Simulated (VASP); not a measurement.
# Pa (I4/mmm) in VASP: single point with PBEsol

Aim: the single point of Pa with PBEsol.

Program: VASP 6.6.1. These are calculated values, not measurements. Logs are shortened: lines on timing, memory, paths and dates and some standing lists are left out, and cuts for length are marked.

## Step 1: The cell of the first run

Symmetry: I4/mmm, No. 139, tetragonal system. The conventional cell has a = 3.925 Å, b = 3.925 Å, c = 3.238 Å, α = 90.00°, β = 90.00°, γ = 90.00°. Pa (site symmetry 4/mmm) has 14 Pa at 3.21 to 3.93 Å within 4.2 Å.

## Step 2: Single point, PBEsol

File INCAR:

```
SYSTEM = Pa
PREC     = Accurate       ! precision mode
ENCUT    = 500            ! plane-wave cutoff, eV
EDIFF    = 1E-6           ! SCF threshold, eV
ISMEAR   = 1              ! smearing method
SIGMA    = 0.15           ! smearing width, eV
LREAL    = .False.        ! projectors in reciprocal space
LASPH    = .True.         ! aspherical terms in the spheres
NELM     = 200            ! most SCF steps
ALGO     = Normal         ! electronic algorithm
ISIF     = 2              ! what is computed and relaxed
LWAVE    = .False.        ! write WAVECAR
LCHARG   = .False.        ! write CHGCAR
GGA      = PS             ! functional
NBANDS   = 12             ! bands
GGA_COMPAT= .False.      
LMAXMIX  = 6              ! l up to which the mixer works
```

File KPOINTS:

```
Automatic mesh
0
Gamma
  9 9 9
  0 0 0
```

File POSCAR:

```
Pa
1.0
    3.2130940000      0.0000000000      0.0000000000
   -1.5815447127      2.7969071087      0.0000000000
   -0.8157744752     -1.3984532656      2.7753943003
Pa
1
Direct
    0.0000000000      0.0000000000      0.0000000000
```

Potentials or basis: VASP PAW PBE potentials, release 64 (Pa).

Started as:

```console
$ cat potpaw_PBE.64/Pa/POTCAR > POTCAR
$ mpirun -np 1 vasp_std > vasp.out
```

OUTCAR:

```text
SYSTEM = Pa
   PREC = Accurate
   ENCUT = 500
   EDIFF = 1E-6
   ISMEAR = 1
   LREAL = .False.
   LASPH = .True.
   NELM = 200
   ISIF = 2
   GGA = PS

 ion  position               nearest neighbor table
   1  0.000  0.000  0.000-

  LATTYP: Found a body centered tetragonal cell.
 ALAT       =     3.9250001226
 C/A-ratio  =     0.8249680662

  Lattice vectors:

 A1 = (   3.2130940000,   0.0000000000,   0.0000000000)
 A2 = (  -1.5815447127,   2.7969071087,   0.0000000000)
 A3 = (  -0.8157744752,  -1.3984532656,   2.7753943003)

Analysis of symmetry for initial positions (statically):
=====================================================================
 Subroutine PRICEL returns:
 Original cell was already a primitive cell.

 Routine SETGRP: Setting up the symmetry group for a
 body centered tetragonal supercell.

 Subroutine GETGRP returns: Found 16 space group operations
 (whereof 16 operations were pure point group operations)
 out of a pool of 16 trial point group operations.

The static configuration has the point symmetry D_4h.

Analysis of symmetry for dynamics (positions and initial velocities):
=====================================================================
 Subroutine PRICEL returns:
 Original cell was already a primitive cell.

 Routine SETGRP: Setting up the symmetry group for a
 body centered tetragonal supercell.

 Subroutine GETGRP returns: Found 16 space group operations
 (whereof 16 operations were pure point group operations)
 out of a pool of 16 trial point group operations.

The dynamic configuration has the point symmetry D_4h.

 Subroutine INISYM returns: Found 16 space group operations
 (whereof 16 operations are pure point group operations),
 and found     1 'primitive' translations

----------------------------------------------------------------------------------------

                                     Primitive cell

  volume of cell :      24.9417

  direct lattice vectors                    reciprocal lattice vectors
     3.213094000  0.000000000  0.000000000     0.311226500  0.175986762  0.180154545
    -1.581544713  2.796907109  0.000000000     0.000000000  0.357537795  0.180154545
    -0.815774475 -1.398453266  2.775394300     0.000000000  0.000000000  0.360309164

  length of vectors
     3.213094000  3.213094000  3.213094000     0.400361006  0.400361006  0.360309164

  position of ions in fractional coordinates (direct lattice)
     0.000000000  0.000000000  0.000000000

  ion indices of the primitive-cell ions
   primitive index   ion index
[... 81 lines left out ...]
   POTIM  = 0.5000    time-step for ionic-motion
   TEBEG  =    0.0;   TEEND  =   0.0 temperature during run
   PSTRESS=    0.0 pullay stress
   NELECT =      13.0000    total number of electrons
   NUPDOWN=      -1.0000    fix difference up-down
   EMIN   =  10.00;   EMAX   =-10.00  energy-range for DOS
   EFERMI =   0.00;   METHOD = LEGACY
   ISMEAR =     1;   SIGMA  =   0.15  broadening in eV -4-tet -1-fermi 0-gaus
   EFERMI_NEDOS =   21; number of points for ismear=-14 and -15
   IALGO  =     38    algorithm
   IMIX   =      4    mixing-type and parameters
     AMIX     =   0.40;   BMIX     =  1.00
     AMIX_MAG =   1.60;   BMIX_MAG =  1.00
  volume/ion in A,a.u.               =      24.94       168.31
  Fermi-wavevector in a.u.,A,eV,Ry     =   1.317490  2.489695 23.616708  1.735779
  Thomas-Fermi vector in A             =   2.447527
   LORBIT       =      0    0 simple, 1 ext, 2 COOP (PROOUT), +10 PAW based schemes
   GGA     = PS    functional components
   LHFCALC =     F    Hartree Fock is set to
   AEXX    =    0.0000 exact exchange contribution
   IVDW    =     0    specifies the selected vdW correction
   LEPSILON=     F    determine dielectric tensor
   LRPA    =     F    only Hartree local field effects (RPA)
 non-spin polarized calculation
 Methfessel and Paxton  Order N= 1 SIGMA  =   0.15
  energy-cutoff  :      500.00
  volume of cell :       24.94
 maximum number of plane-waves:       646
   NGX = 11   NGY = 11   NGZ = 11

 number of electron      13.0000000 magnetization

 Free energy of the ion-electron system (eV)
  ---------------------------------------------------
  ext. energy  EPLUGINS =         0.00000000
  ---------------------------------------------------
  free energy    TOTEN  =       -10.19122344 eV

  energy without entropy =      -10.19132695  energy(sigma->0) =      -10.19125794

 E-fermi :  12.5962     XC(G=0): -12.2613

 val. band max:       12.5922968298   @ k =  -0.2222   0.2222   0.1111
 cond. band min:      12.5984968242   @ k =  -0.1111   0.3333   0.1111
 fundamental gap:      0.0061999944
 Fermi energy:        12.5961994094

 k-point     1 :       0.0000    0.0000    0.0000
  band No.  band energies     occupation
      1     -29.4044      2.00000
      2      -3.9677      2.00000
      3      -3.9677      2.00000
      4      -3.4856      2.00000
      5       7.9810      2.00000
      6      12.3297      2.03067
      7      12.3297      2.03067
      8      12.4825      1.95719
      9      13.2539     -0.00000
     10      14.5360     -0.00000
     11      14.5360     -0.00000
     12      15.4301     -0.00000
[... 331 lines left out ...]
 k-point    24 :       0.4444    0.4444    0.0000
  band No.  band energies     occupation
      1     -28.9642      2.00000
      2      -7.5385      2.00000
      3      -4.7103      2.00000
      4      -3.9073      2.00000
      5      10.3072      2.00000
      6      11.8731      2.00000
      7      12.8510     -0.03720
      8      13.7585     -0.00000
      9      14.1068     -0.00000
     10      14.4700     -0.00000
     11      14.6649     -0.00000
     12      14.6898     -0.00000

 [... further k-points ...]

------------------------ aborting loop because EDIFF is reached ----------------------------------------

  FORCE on cell =-STRESS in cart. coord.  units (eV):
  Direction    XX          YY          ZZ          XY          YZ          ZX
  --------------------------------------------------------------------------------------
  -------------------------------------------------------------------------------------
  Total       -0.6907509     -0.8193702     -0.6244081     -0.1137293     -0.0000001     -0.0000000
  in kB      -44.3716819    -52.6337801    -40.1100248     -7.3056174     -0.0000042     -0.0000024
  external PRESSURE =     -45.7051623 kB  Pullay stress =       0.0000000 kB

 VOLUME and BASIS-vectors are now :
 -----------------------------------------------------------------------------
  energy-cutoff  :      500.00
  volume of cell :       24.94
      direct lattice vectors                 reciprocal lattice vectors
     3.213094000  0.000000000  0.000000000     0.311226500  0.175986762  0.180154545
    -1.581544713  2.796907109  0.000000000     0.000000000  0.357537795  0.180154545
    -0.815774475 -1.398453266  2.775394300     0.000000000  0.000000000  0.360309164

 POSITION                                       TOTAL-FORCE (eV/Angst)
 -----------------------------------------------------------------------------------
      0.00000      0.00000      0.00000         0.000000      0.000000      0.000000
 -----------------------------------------------------------------------------------
    total drift:                                0.000000      0.000000      0.000000

  FREE ENERGIE OF THE ION-ELECTRON SYSTEM (eV)
  ---------------------------------------------------
  free  energy   TOTEN  =       -10.1912234361 eV

  energy  without entropy=      -10.1913269546  energy(sigma->0) =      -10.19125794
```

OSZICAR:

```text
N       E                     dE             d eps       ncg     rms          rms(c)
DAV:   1     0.105753145244E+03    0.10575E+03   -0.53451E+03  1800   0.111E+03
DAV:   2    -0.988170085086E+00   -0.10674E+03   -0.10291E+03  2056   0.246E+02
DAV:   3    -0.969815262833E+01   -0.87100E+01   -0.83212E+01  2380   0.813E+01
DAV:   4    -0.104016976121E+02   -0.70354E+00   -0.65157E+00  3256   0.193E+01
DAV:   5    -0.104156709987E+02   -0.13973E-01   -0.13921E-01  2708   0.250E+00    0.262E+01
DAV:   6    -0.102134265434E+02    0.20224E+00   -0.75978E-01  2928   0.708E+00    0.138E+01
DAV:   7    -0.101919874932E+02    0.21439E-01   -0.57848E-02  3052   0.159E+00    0.381E+00
DAV:   8    -0.101912836641E+02    0.70383E-03   -0.57419E-03  2824   0.663E-01    0.177E-01
DAV:   9    -0.101912308157E+02    0.52848E-04   -0.58440E-04  2956   0.234E-01    0.879E-02
DAV:  10    -0.101912301287E+02    0.68699E-06   -0.22297E-04  2704   0.137E-01    0.327E-02
DAV:  11    -0.101912236414E+02    0.64874E-05   -0.42429E-05  2768   0.643E-02    0.620E-03
DAV:  12    -0.101912234361E+02    0.20525E-06   -0.11436E-06  1664   0.108E-02
   1 F= -.10191223E+02 E0= -.10191258E+02  d E =0.103518E-03
```

Wall time 20 s (1 thread of Intel Xeon Platinum 8175M at 2.50GHz (Skylake/Cascade Lake), shared host); peak memory 0.16 GiB.

Results:

```
Free energy            : -10.1912 eV
Pressure               : -4.6 GPa
Band gap on the k mesh : zero (an odd number of electrons rules out a gap without spin polarisation)
```

Levels at points of the mesh, in eV from the Fermi level:
```csv
k point,band 3,band 4,band 5,band 6,band 7,band 8,band 9,band 10
"(0.00, 0.00, 0.00)",-16.56,-16.08,-4.62,-0.27,-0.27,-0.11,0.66,1.94
```

Caveat: the cell stands under tension; the PAW data sets were made with another functional, which shifts forces and pressure a little; spin-orbit coupling is left out, which moves the levels of the heavy elements.
